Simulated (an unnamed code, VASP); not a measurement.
# Cross-check of P4S6O3 (P2_1/m) between VASP and the unnamed code, part 3 of 3

Aim: how closely do two programs agree when they are given the same cell, functional and k mesh? Of the first pair: The structure shown is the start of the unnamed-code relaxation below; VASP solves that cell, so the two are compared at the walk's first step.

VASP 6.6.1 and the unnamed code.

So far. Step 3 (VASP: single point, PBEsol, start cell, pair 1): The run ends at a pressure of 1.14 GPa, with forces up to 0.40 eV/Å.

## Step 6: VASP: single point, PBEsol, relaxed cell, pair 2

Level of this step: PBEsol; plane waves and PAW (P, S, O) (VASP).

The same cell, functional, mesh and smearing now go to VASP, with its own data sets.

INCAR reads:

```
SYSTEM = P4S6O3
PREC = Accurate
ENCUT = 600
EDIFF = 1E-06
NELM = 120
ISMEAR = -1
SIGMA = 0.01
LREAL = .FALSE.
ALGO = Normal
GGA = PS
NBANDS = 92
LORBIT = 11
LWAVE = .FALSE.
LCHARG = .FALSE.
ISIF = 2
LASPH = .TRUE.
GGA_COMPAT = .FALSE.
EFERMI = MIDGAP
KPAR = 4
```

POSCAR reads:

```
P4S6O3
1.0
    6.6106136363      0.0000000000     -0.0039954874
    0.0000000000     12.5152221265      0.0000000000
   -1.8093941907      0.0000000000      7.1801697257
P S O
8 12 6
Direct
    0.1799245265      0.8682810512      0.8186280872
    0.2080501273      0.2500000000      0.0370587624
    0.8200754735      0.3682810512      0.1813719128
    0.8200754735      0.1317189488      0.1813719128
    0.1799245265      0.6317189488      0.8186280872
    0.6997346531      0.2500000000      0.8256370294
    0.7919498727      0.7500000000      0.9629412376
    0.3002653469      0.7500000000      0.1743629706
    0.2884397426      0.9808361422      0.6998141364
    0.7115602574      0.4808361422      0.3001858636
    0.7115602574      0.0191638578      0.3001858636
    0.2884397426      0.5191638578      0.6998141364
    0.5253274329      0.7500000000      0.3898277136
    0.4746725671      0.2500000000      0.6101722864
    0.8673674350      0.8858310102      0.8175643001
    0.8673674350      0.6141689898      0.8175643001
    0.1326325650      0.1141689898      0.1824356999
    0.9924784869      0.2500000000      0.7704923100
    0.0075215131      0.7500000000      0.2295076900
    0.1326325650      0.3858310102      0.1824356999
    0.3024610291      0.6492323379      0.0359480989
    0.7993959740      0.2500000000      0.2676496504
    0.3024610291      0.8507676621      0.0359480989
    0.6975389709      0.3507676621      0.9640519011
    0.6975389709      0.1492323379      0.9640519011
    0.2006040260      0.7500000000      0.7323503496
```

KPOINTS reads:

```
Automatic mesh
0
Gamma
4 3 4
0 0 0
```

Potentials, in the order of the species: P, S and O (PBE family, release 64).

Command:

```
$ mpirun -np 4 vasp_std
```

The log of the run:

```text
[banner, memory and clock lines left out]
running    4 mpi-ranks, on    1 nodes
[...]
[... a notice as in an earlier step ...]

 [... a notice as in an earlier step ...]

 LDA part: xc-table for (Slater+PW92), standard interpolation
 POSCAR, INCAR and KPOINTS ok, starting setup
[...]
entering main loop
       N       E                     dE             d eps       ncg     rms          rms(c)
DAV:   1     0.106139069301E+04    0.10614E+04   -0.70600E+04  3680   0.155E+03
DAV:   2    -0.460893701254E+02   -0.11075E+04   -0.10763E+04  4720   0.286E+02
DAV:   3    -0.155987610896E+03   -0.10990E+03   -0.10913E+03  4296   0.992E+01
DAV:   4    -0.159002636552E+03   -0.30150E+01   -0.29967E+01  4664   0.175E+01
[...]
DAV:  14    -0.149879604826E+03   -0.15005E-04   -0.11630E-05  4336   0.112E-02    0.311E-02
DAV:  15    -0.149879610902E+03   -0.60760E-05   -0.86112E-06  4032   0.972E-03    0.622E-03
DAV:  16    -0.149879611731E+03   -0.82850E-06   -0.19440E-06  2664   0.525E-03
   1 F= -.14987961E+03 E0= -.14987961E+03  d E =0.000000E+00
```

OUTCAR, selected parts (step 6):

```text
  Total       -1.1806721     -0.8951705     -0.8385527      0.0000000      0.0000000     -0.0094070
  in kB       -3.1848648     -2.4147237     -2.2619971      0.0000000      0.0000000     -0.0253753
  external PRESSURE =      -2.6205285 kB  Pullay stress =       0.0000000 kB

 POSITION                                       TOTAL-FORCE (eV/Angst)
 -----------------------------------------------------------------------------------
     -0.29181     10.86673      5.87717         0.016012      0.114641     -0.069247
      1.30829      3.12881      0.26526        -0.034638      0.000000     -0.004127
      5.09303      4.60912      1.29900        -0.016012      0.114641      0.069247
      5.09303      1.64849      1.29900        -0.016012     -0.114641      0.069247
     -0.29181      7.90610      5.87717         0.016012     -0.114641     -0.069247
      3.13177      3.12881      5.92542        -0.026457      0.000000     -0.128631
      3.49293      9.38642      6.91092         0.034638      0.000000      0.004127
      1.66945      9.38642      1.25076         0.026457      0.000000      0.128631
      0.64052     12.27538      5.02363        -0.047219     -0.072264      0.043045
      4.16070      6.01777      2.15254         0.047219     -0.072264     -0.043045
      4.16070      0.23984      2.15254         0.047219      0.072264     -0.043045
      0.64052      6.49745      5.02363        -0.047219      0.072264      0.043045
      2.76738      9.38642      2.79693        -0.051851      0.000000     -0.078555
      2.03383      3.12881      4.37924         0.051851      0.000000      0.078555
[...]
-----------------------------------------------------------------------------------
    total drift:                               -0.000000      0.000000      0.000000

  FREE ENERGIE OF THE ION-ELECTRON SYSTEM (eV)
  ---------------------------------------------------
  free  energy   TOTEN  =      -149.8796117306 eV

  energy  without entropy=     -149.8796117306  energy(sigma->0) =     -149.87961173

[... 1 part as in an earlier step ...]

[... 2 further parts left out ...]
[key lines of the parts left out:]
E-fermi :   2.5495
```

The run ends at a pressure of -0.26 GPa, with forces up to 0.13 eV/Å.

## Step 7: Side by side

What differs besides the data sets and the points named for the pairs above, as far as they apply: the cutoff is 420 eV in the unnamed code and 600 eV in VASP; the unnamed code's pressure holds a Pulay correction, VASP's none. Total energies have different zeros and are not compared.

Compared:

```tsv
quantity	unnamed code	VASP	difference
pressure (GPa)	0.00	-0.26	+0.27
gap on the k mesh (eV)	3.062	3.084	-0.022
```

Forces on 7 of the 26 atoms, those with the largest forces and the largest differences (eV/Å; atoms numbered as in POSCAR):

```tsv
atom	unnamed code x, y, z	VASP x, y, z
P1	-0.002, -0.002, -0.002	0.016, 0.115, -0.069
P3	0.002, -0.002, 0.002	-0.016, 0.115, 0.069
P4	0.002, 0.002, 0.002	-0.016, -0.115, 0.069
P5	-0.002, 0.002, -0.002	0.016, -0.115, -0.069
P6	0.003, 0.000, 0.005	-0.026, 0.000, -0.129
P8	-0.003, 0.000, -0.005	0.026, 0.000, 0.129
S10	0.005, 0.000, 0.001	0.047, -0.072, -0.043
```

The forces differ by 50 meV/Å r.m.s., where the r.m.s. force is 0.003 eV/Å in the unnamed code and 0.050 eV/Å in VASP: the atoms lie near their places of rest in the unnamed code, so a percentage would say little (all taken over all components). A gap on the mesh is an upper bound, since the band edges may lie between its points.

## Step 8: Summary of results

```
r.m.s. force difference (single point, PBEsol, start cell, pair 1)   : 54 meV/Å
r.m.s. force difference (single point, PBEsol, relaxed cell, pair 2) : 50 meV/Å
```

In words: The r.m.s. force difference is 54 meV/Å (single point, PBEsol, start cell, pair 1), beyond the 12 meV/Å picked in this series as the mark of a large difference. What causes the difference of the single point, PBEsol, start cell, pair 1 pair stays open here. What causes the difference of the single point, PBEsol, relaxed cell, pair 2 pair stays open here. How closely two codes agree says nothing of how well the functional describes the real material.

[Lines on the potential files, build, host, timing and source positions are cut from VASP's logs without a mark.]

[Logs are printed without paths, hosts, clocks, repeated set-up lines and the standing remarks that a program may print on its own settings, such as how far it seeks lower states.]

[Hosts, paths, dates, database ids (printed as entryN), source tags and the programs' standing remarks are cut or masked in the printed files.]

[VASP runs that did not converge can be left out without a line of their own.]
